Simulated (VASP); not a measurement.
# IrOs23 in VASP: single point with PBEsol

Aim: the single point of IrOs23 with PBEsol.

All numbers are computed with VASP 6.6.1; they aren't measurements. Logs are shortened: lines on timing, memory, paths and dates and some standing lists are left out, and cuts for length are marked.

### Step 1. The cell of the first run

The cell holds a slab with vacuum, 24 atoms: a = 5.468 Å, b = 5.468 Å, c = 26.799 Å, α = 90.00°, β = 90.00°, γ = 120.00°.

### Step 2. Single point, PBEsol

The input, INCAR:

```
SYSTEM = IrOs23
PREC = Accurate
ENCUT = 520
EDIFF = 1E-6
ISMEAR = -1
SIGMA = 0.05
LREAL = Auto
LASPH = .TRUE.
NELM = 100
ALGO = Normal
ISIF = 2
LWAVE = .FALSE.
LCHARG = .FALSE.
LDIPOL = .TRUE.
IDIPOL = 3
DIPOL = 0.5 0.5 0.500
GGA = PS
NBANDS = 114
KPAR = 4
```

The input, KPOINTS:

```
Automatic mesh
0
G
  12 12 1
  0 0 0
```

The input, POSCAR:

```
IrOs23
1.0
    5.4682000000      0.0000000000      0.0000000000
   -2.7341000000      4.7356001130      0.0000000000
    0.0000000000      0.0000000000     26.7992500000
Os Ir
23 1
Direct
    0.3333333333      0.1666666667      0.6978349406
    0.3333333333      0.6666666667      0.6978349406
    0.8333333333      0.1666666667      0.6978349406
    0.8333333333      0.6666666667      0.6978349406
    0.1666666667      0.8333333333      0.6205424063
    0.6666666667      0.3333333333      0.6205424063
    0.6666666667      0.8333333333      0.6205424063
    0.3333333333      0.1666666667      0.5402968370
    0.3333333333      0.6666666667      0.5402968370
    0.8333333333      0.1666666667      0.5402968370
    0.8333333333      0.6666666667      0.5402968370
    0.1666666667      0.3333333333      0.4597031630
    0.1666666667      0.8333333333      0.4597031630
    0.6666666667      0.3333333333      0.4597031630
    0.6666666667      0.8333333333      0.4597031630
    0.3333333333      0.1666666667      0.3794575937
    0.3333333333      0.6666666667      0.3794575937
    0.8333333333      0.1666666667      0.3794575937
    0.8333333333      0.6666666667      0.3794575937
    0.1666666667      0.3333333333      0.3021650594
    0.1666666667      0.8333333333      0.3021650594
    0.6666666667      0.3333333333      0.3021650594
    0.6666666667      0.8333333333      0.3021650594
    0.1666666667      0.3333333333      0.6205424063
```

Potentials or basis: VASP PAW PBE potentials, release 64 (Os, Ir).

Started as:

```console
$ cat potpaw_PBE.64/Os/POTCAR potpaw_PBE.64/Ir/POTCAR > POTCAR
$ mpirun -np 4 vasp_std > vasp.out
```

OUTCAR:

```text
SYSTEM = IrOs23
   PREC = Accurate
   ENCUT = 520
   EDIFF = 1E-6
   ISMEAR = -1
   LREAL = Auto
   LASPH = .TRUE.
   NELM = 100
   ISIF = 2
   GGA = PS

 ion  position               nearest neighbor table
   1  0.333  0.167  0.698-  24 2.60   6 2.60   5 2.60   3 2.73   3 2.73   2 2.73   2 2.73   4 2.73
                             4 2.73
   2  0.333  0.667  0.698-   5 2.60   7 2.60  24 2.60   4 2.73   4 2.73   3 2.73   1 2.73   1 2.73
                             3 2.73
   3  0.833  0.167  0.698-   6 2.60  24 2.60   7 2.60   1 2.73   1 2.73   2 2.73   4 2.73   4 2.73
                             2 2.73
   4  0.833  0.667  0.698-   7 2.60   5 2.60   6 2.60   2 2.73   2 2.73   1 2.73   3 2.73   3 2.73
                             1 2.73
   5  0.167  0.833  0.621-   2 2.60   4 2.60   1 2.60   9 2.67  11 2.67   8 2.67   7 2.73   7 2.73
                            24 2.73  24 2.73   6 2.73   6 2.73
   6  0.667  0.333  0.621-   3 2.60   1 2.60   4 2.60  10 2.67   8 2.67  11 2.67  24 2.73  24 2.73
                             7 2.73   7 2.73   5 2.73   5 2.73
   7  0.667  0.833  0.621-   4 2.60   2 2.60   3 2.60  11 2.67   9 2.67  10 2.67   5 2.73   5 2.73
                            24 2.73   6 2.73   6 2.73  24 2.73
   8  0.333  0.167  0.540-  24 2.67   6 2.67   5 2.67  12 2.68  14 2.68  13 2.68  10 2.73  10 2.73
                            11 2.73   9 2.73   9 2.73  11 2.73
   9  0.333  0.667  0.540-   5 2.67   7 2.67  24 2.67  13 2.68  15 2.68  12 2.68  11 2.73  11 2.73
[... 17 lines left out ...]
  18  0.833  0.167  0.379-  22 2.60  20 2.60  23 2.60  14 2.67  12 2.67  15 2.67  16 2.73  16 2.73
                            17 2.73  19 2.73  19 2.73  17 2.73
  19  0.833  0.667  0.379-  23 2.60  21 2.60  22 2.60  15 2.67  13 2.67  14 2.67  17 2.73  17 2.73
                            16 2.73  18 2.73  18 2.73  16 2.73
  20  0.167  0.333  0.302-  16 2.60  18 2.60  17 2.60  22 2.73  22 2.73  23 2.73  21 2.73  21 2.73
                            23 2.73
  21  0.167  0.833  0.302-  17 2.60  19 2.60  16 2.60  23 2.73  23 2.73  20 2.73  20 2.73  22 2.73
                            22 2.73
  22  0.667  0.333  0.302-  18 2.60  16 2.60  19 2.60  20 2.73  20 2.73  23 2.73  23 2.73  21 2.73
                            21 2.73
  23  0.667  0.833  0.302-  19 2.60  17 2.60  18 2.60  21 2.73  21 2.73  22 2.73  22 2.73  20 2.73
                            20 2.73
  24  0.167  0.333  0.621-   1 2.60   3 2.60   2 2.60   8 2.67  10 2.67   9 2.67   6 2.73   6 2.73
                             5 2.73   5 2.73   7 2.73   7 2.73

  LATTYP: Found a hexagonal cell.
 ALAT       =     5.4682000000
 C/A-ratio  =     4.9009271790

  Lattice vectors:

 A1 = (   5.4682000000,   0.0000000000,   0.0000000000)
 A2 = (  -2.7341000000,   4.7356001130,   0.0000000000)
 A3 = (   0.0000000000,   0.0000000000,  26.7992500000)

Analysis of symmetry for initial positions (statically):
=====================================================================
 Subroutine PRICEL returns:
 Original cell was already a primitive cell.

 Routine SETGRP: Setting up the symmetry group for a
 hexagonal supercell.

 Subroutine GETGRP returns: Found  6 space group operations
 (whereof  2 operations were pure point group operations)
 out of a pool of 24 trial point group operations.

The static configuration has the point symmetry C_1h.
 The point group associated with its full space group is C_3v.

Analysis of symmetry for dynamics (positions and initial velocities):
=====================================================================
 Subroutine PRICEL returns:
 Original cell was already a primitive cell.

 Routine SETGRP: Setting up the symmetry group for a
 hexagonal supercell.

 Subroutine GETGRP returns: Found  6 space group operations
 (whereof  2 operations were pure point group operations)
 out of a pool of 24 trial point group operations.

The dynamic configuration has the point symmetry C_1h.
 The point group associated with its full space group is C_3v.

 Subroutine INISYM returns: Found  6 space group operations
 (whereof  2 operations are pure point group operations),
 and found     1 'primitive' translations

----------------------------------------------------------------------------------------

                                     Primitive cell

  volume of cell :     693.9722

  direct lattice vectors                    reciprocal lattice vectors
     5.468200000  0.000000000  0.000000000     0.182875535  0.105583239  0.000000000
    -2.734100000  4.735600113  0.000000000     0.000000000  0.211166479  0.000000000
     0.000000000  0.000000000 26.799250000     0.000000000  0.000000000  0.037314477

  length of vectors
[... 67 lines left out ...]
     0.000000000  0.017597207  0.000000000     0.000000000  0.083333333  0.000000000
     0.000000000  0.000000000  0.037314477     0.000000000  0.000000000  1.000000000

  Length of vectors
     0.017597207  0.017597207  0.037314477

  Shift w.r.t. Gamma in fractional coordinates (k-lattice)
     0.000000000  0.000000000  0.000000000

 Subroutine IBZKPT returns following result:
 ===========================================

 Found     19 irreducible k-points:

 Following reciprocal coordinates:
            Coordinates               Weight
  0.000000  0.000000  0.000000      1.000000
  0.083333 -0.000000  0.000000      6.000000
  0.166667 -0.000000  0.000000      6.000000
  0.250000 -0.000000  0.000000      6.000000
  0.333333 -0.000000  0.000000      6.000000
  0.416667 -0.000000  0.000000      6.000000
[... 11 lines left out ...]
  0.333333  0.250000  0.000000     12.000000
  0.333333  0.333333  0.000000      2.000000
   k-points           NKPTS =     19   k-points in BZ     NKDIM =     19   number of bands    NBANDS=    114
   number of dos      NEDOS =    301   number of ions     NIONS =     24
   total plane-waves  NPLWV = 352800
   dimension x,y,z NGX =    42 NGY =   42 NGZ =  200
   dimension x,y,z NGXF=    84 NGYF=   84 NGZF=  400
   ions per type =              23   1
   NGX,Y,Z   is equivalent  to a cutoff of  12.77, 12.77, 12.41 a.u.
   NGXF,Y,Z  is equivalent  to a cutoff of  25.54, 25.54, 24.81 a.u.
 SYSTEM =  IrOs23
   PREC   = accura    normal or accurate (medium, high low for compatibility)
   ISTART =      0    job   : 0-new  1-cont  2-samecut
   ICHARG =      2    charge: 1-file 2-atom 10-const
   ISPIN  =      1    spin polarized calculation?
   LNONCOLLINEAR =      F non collinear calculations
   LSORBIT =      F    spin-orbit coupling
   LASPH  =      T    aspherical Exc in radial PAW
   ENCUT  =  520.0 eV  38.22 Ry    6.18 a.u.  10.17 10.17 49.83*2*pi/ulx,y,z
   NELM   =    100;   NELMIN=  2; NELMDL= -5     # of ELM steps
   EDIFF  = 0.1E-05   stopping-criterion for ELM
   LREAL  =      T    real-space projection
   EDIFFG = 0.1E-04   stopping-criterion for IOM
   NSW    =      0    number of steps for IOM
[... 5 lines left out ...]
   TEBEG  =    0.0;   TEEND  =   0.0 temperature during run
   PSTRESS=    0.0 pullay stress
   NELECT =     193.0000    total number of electrons
   NUPDOWN=      -1.0000    fix difference up-down
   EMIN   =  10.00;   EMAX   =-10.00  energy-range for DOS
   EFERMI =   0.00;   METHOD = LEGACY
   ISMEAR =    -1;   SIGMA  =   0.05  broadening in eV -4-tet -1-fermi 0-gaus
   EFERMI_NEDOS =   21; number of points for ismear=-14 and -15
   IALGO  =     38    algorithm
   IMIX   =      4    mixing-type and parameters
     AMIX     =   0.40;   BMIX     =  1.00
     AMIX_MAG =   1.60;   BMIX_MAG =  1.00
  volume/ion in A,a.u.               =      28.92       195.13
  Fermi-wavevector in a.u.,A,eV,Ry     =   1.068595  2.019352 15.536436  1.141896
  Thomas-Fermi vector in A             =   2.204248
   LORBIT       =      0    0 simple, 1 ext, 2 COOP (PROOUT), +10 PAW based schemes
   GGA     = PS    functional components
   LHFCALC =     F    Hartree Fock is set to
   AEXX    =    0.0000 exact exchange contribution
   IVDW    =     0    specifies the selected vdW correction
   LEPSILON=     F    determine dielectric tensor
   LRPA    =     F    only Hartree local field effects (RPA)
 non-spin polarized calculation
  energy-cutoff  :      520.00
  volume of cell :      693.97
 maximum number of plane-waves:     18744
 NGX is ok and might be reduce to    42
   NGX = 21   NGY = 21   NGZ = 99

 dipolmoment           0.000000      0.000000     -0.000736 electrons x Angstroem

 number of electron     193.0000007 magnetization

 dipolmoment           0.000000      0.000000      0.042533 electrons x Angstroem

 Free energy of the ion-electron system (eV)
  ---------------------------------------------------
  ext. energy  EPLUGINS =         0.00000000
  ---------------------------------------------------
  free energy    TOTEN  =      -280.56087349 eV

  energy without entropy =     -280.42702299  energy(sigma->0) =     -280.49394824

 E-fermi :   1.8062     XC(G=0):  -7.5399

 val. band max:        1.8021783047   @ k =   0.1667  -0.0000   0.0000
 cond. band min:       1.8123558139   @ k =   0.0833  -0.0000   0.0000
 fundamental gap:      0.0101775092
 Fermi energy:         1.8062282875

 k-point     1 :       0.0000    0.0000    0.0000
  band No.  band energies     occupation
      1      -9.0891      2.00000
      2      -8.3305      2.00000
      3      -7.1027      2.00000
      4      -6.2069      2.00000
      5      -6.0395      2.00000
      6      -6.0247      2.00000
[... 2098 lines left out ...]
    107       2.6404      0.00000
    108       2.6434      0.00000
 [bands above 108 left out]

------------------------ aborting loop because EDIFF is reached ----------------------------------------

 vacuum level on the upper side and lower side of the slab       (xc-potential included)        -0.052        -0.151

  FORCE on cell =-STRESS in cart. coord.  units (eV):
  Direction    XX          YY          ZZ          XY          YZ          ZX
  --------------------------------------------------------------------------------------
  -------------------------------------------------------------------------------------
  Total      -19.6940608    -19.6940608      3.5629662     -0.0000000      0.0000000     -0.0000000
  in kB      -45.4677857    -45.4677857      8.2258395     -0.0000000      0.0000000     -0.0000000
  external PRESSURE =     -27.5699107 kB  Pullay stress =       0.0000000 kB

 VOLUME and BASIS-vectors are now :
 -----------------------------------------------------------------------------
  energy-cutoff  :      520.00
  volume of cell :      693.97
      direct lattice vectors                 reciprocal lattice vectors
     5.468200000  0.000000000  0.000000000     0.182875535  0.105583239  0.000000000
    -2.734100000  4.735600113  0.000000000     0.000000000  0.211166479  0.000000000
     0.000000000  0.000000000 26.799250000     0.000000000  0.000000000  0.037314477

 POSITION                                       TOTAL-FORCE (eV/Angst)
 -----------------------------------------------------------------------------------
      1.36705      0.78927     18.70145         0.385687     -0.222676      0.253913
     -0.00000      3.15707     18.70145        -0.000000      0.445353      0.253913
      4.10115      0.78927     18.70145        -0.385687     -0.222676      0.253913
      2.73410      3.15707     18.70145        -0.000000      0.000000     -0.215387
     -1.36705      3.94633     16.63007         0.039795      0.022976      0.092530
      2.73410      1.57853     16.63007        -0.000000     -0.045952      0.092530
[... 16 lines left out ...]
      1.36705      3.94633      8.09780        -0.044511      0.025698      0.027086
      0.00000      1.57853     16.63007        -0.000000      0.000000     -0.378165
 -----------------------------------------------------------------------------------
    total drift:                                0.000000     -0.000000     -0.003474

  FREE ENERGIE OF THE ION-ELECTRON SYSTEM (eV)
  ---------------------------------------------------
  free  energy   TOTEN  =      -280.5608734863 eV

  energy  without entropy=     -280.4270229866  energy(sigma->0) =     -280.49394824

 vacuum level on the upper side and lower side of the slab         7.147         7.014
```

It took 28 min on 4 MPI ranks of Intel Xeon 6975P-C (Granite Rapids), shared host; peak memory 1.3 GiB.

What came out:

* Free energy: -280.5609 eV
* Largest force: 0.513 eV/Å

Forces in eV/Å, atoms in the order of the input:
```
Os   0.386 -0.223  0.254
Os   0.000  0.445  0.254
Os  -0.386 -0.223  0.254
Os   0.000  0.000 -0.215
Os   0.040  0.023  0.093
Os   0.000 -0.046  0.093
Os  -0.040  0.023  0.093
Os   0.043 -0.025  0.089
Os   0.000  0.049  0.089
Os  -0.043 -0.025  0.089
Os   0.000  0.000  0.396
Os   0.000  0.000 -0.373
Os   0.104  0.060 -0.226
Os   0.000 -0.120 -0.226
Os  -0.104  0.060 -0.226
Os   0.011 -0.006 -0.047
Os   0.000  0.013 -0.047
Os  -0.011 -0.006 -0.047
Os   0.000  0.000 -0.014
Os   0.000  0.000  0.016
Os   0.045  0.026  0.027
Os   0.000 -0.051  0.027
Os  -0.045  0.026  0.027
Ir   0.000  0.000 -0.378
```

Levels at points of the mesh, in eV from the Fermi level:
```csv
k point,band 94,band 95,band 96,band 97,band 98,band 99,band 100,band 101
"(0.00, 0.00, 0.00)",0.46,1.00,1.00,1.00,1.11,1.11,1.24,1.25
"(0.50, 0.00, 0.00)",-0.70,-0.44,-0.41,-0.27,-0.27,0.00,0.01,0.03
```

Caveat: the PAW data sets were made with another functional, which shifts forces and pressure a little; spin-orbit coupling is left out, which moves the levels of the heavy elements.
